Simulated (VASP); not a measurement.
Wanted: the native input for a VASP 6.6.1 run.

```
Task                   : single point
Functional             : PBE
Potentials or basis    : VASP PAW PBE potentials, release 64 (Si)
Cutoff                 : 520 eV
k mesh                 : 8 × 8 × 8
Occupations            : gaussian, width 0.05 eV
Spin                   : no spin polarisation
Dipole correction      : no
Further INCAR settings : ALGO = Normal; EDIFF = 1e-06; NBANDS = 11
```

The structure of Si lies in POSCAR:

```
Si
1.0
    0.0000000000      2.6629731834      2.8783355847
    2.6629731834      0.0000000000      2.8783355847
    2.6629731834      2.6629731834      0.0000000000
Si
2
Direct
    0.5000000000      0.5000000000      0.5000000000
    0.7500000000      0.7500000000      0.7500000000
```

This cell differs from its parent crystal: strain +e along x and -e along y +0.0000, strain +e along z and -e/2 along x and y +0.0525.

These files were run (other wordings do the same):

INCAR

```
ALGO     = Normal         # electronic algorithm
EDIFF    = 1E-6           # SCF threshold, eV
ENCUT    = 520            # plane-wave cutoff, eV
GGA      = PE             # functional
ISIF     = 2              # what is computed and relaxed
ISMEAR   = 0              # smearing method
LASPH    = True           # aspherical terms in the spheres
LCHARG   = True           # write CHGCAR
LELF     = True           # ELF
LREAL    = False          # projectors in reciprocal space
LVHAR    = True         
LWAVE    = False          # write WAVECAR
NBANDS   = 11             # bands
NELM     = 100            # most SCF steps
PREC     = Accurate       # precision mode
SIGMA    = 0.05           # smearing width, eV
```

KPOINTS

```
k-points
0
Gamma
  8 8 8
```

Potentials or basis: VASP PAW PBE potentials, release 64 (Si).

Launch:

```console
$ cat potpaw_PBE.64/Si/POTCAR > POTCAR
$ mpirun -np 1 vasp_std > vasp.out
```

It gave:

```
Pressure               : 0.0 GPa
Band gap on the k mesh : 0.23 eV (least direct gap 2.04 eV)
```

Caveat: the cell differs from its parent crystal (strain +e along x and -e along y +0.0000, strain +e along z and -e/2 along x and y +0.0525).

It took 13 s on 1 thread of Intel(R) Xeon(R) Platinum 8488C (Sapphire Rapids), on a shared host, peak memory 0.16 GiB.
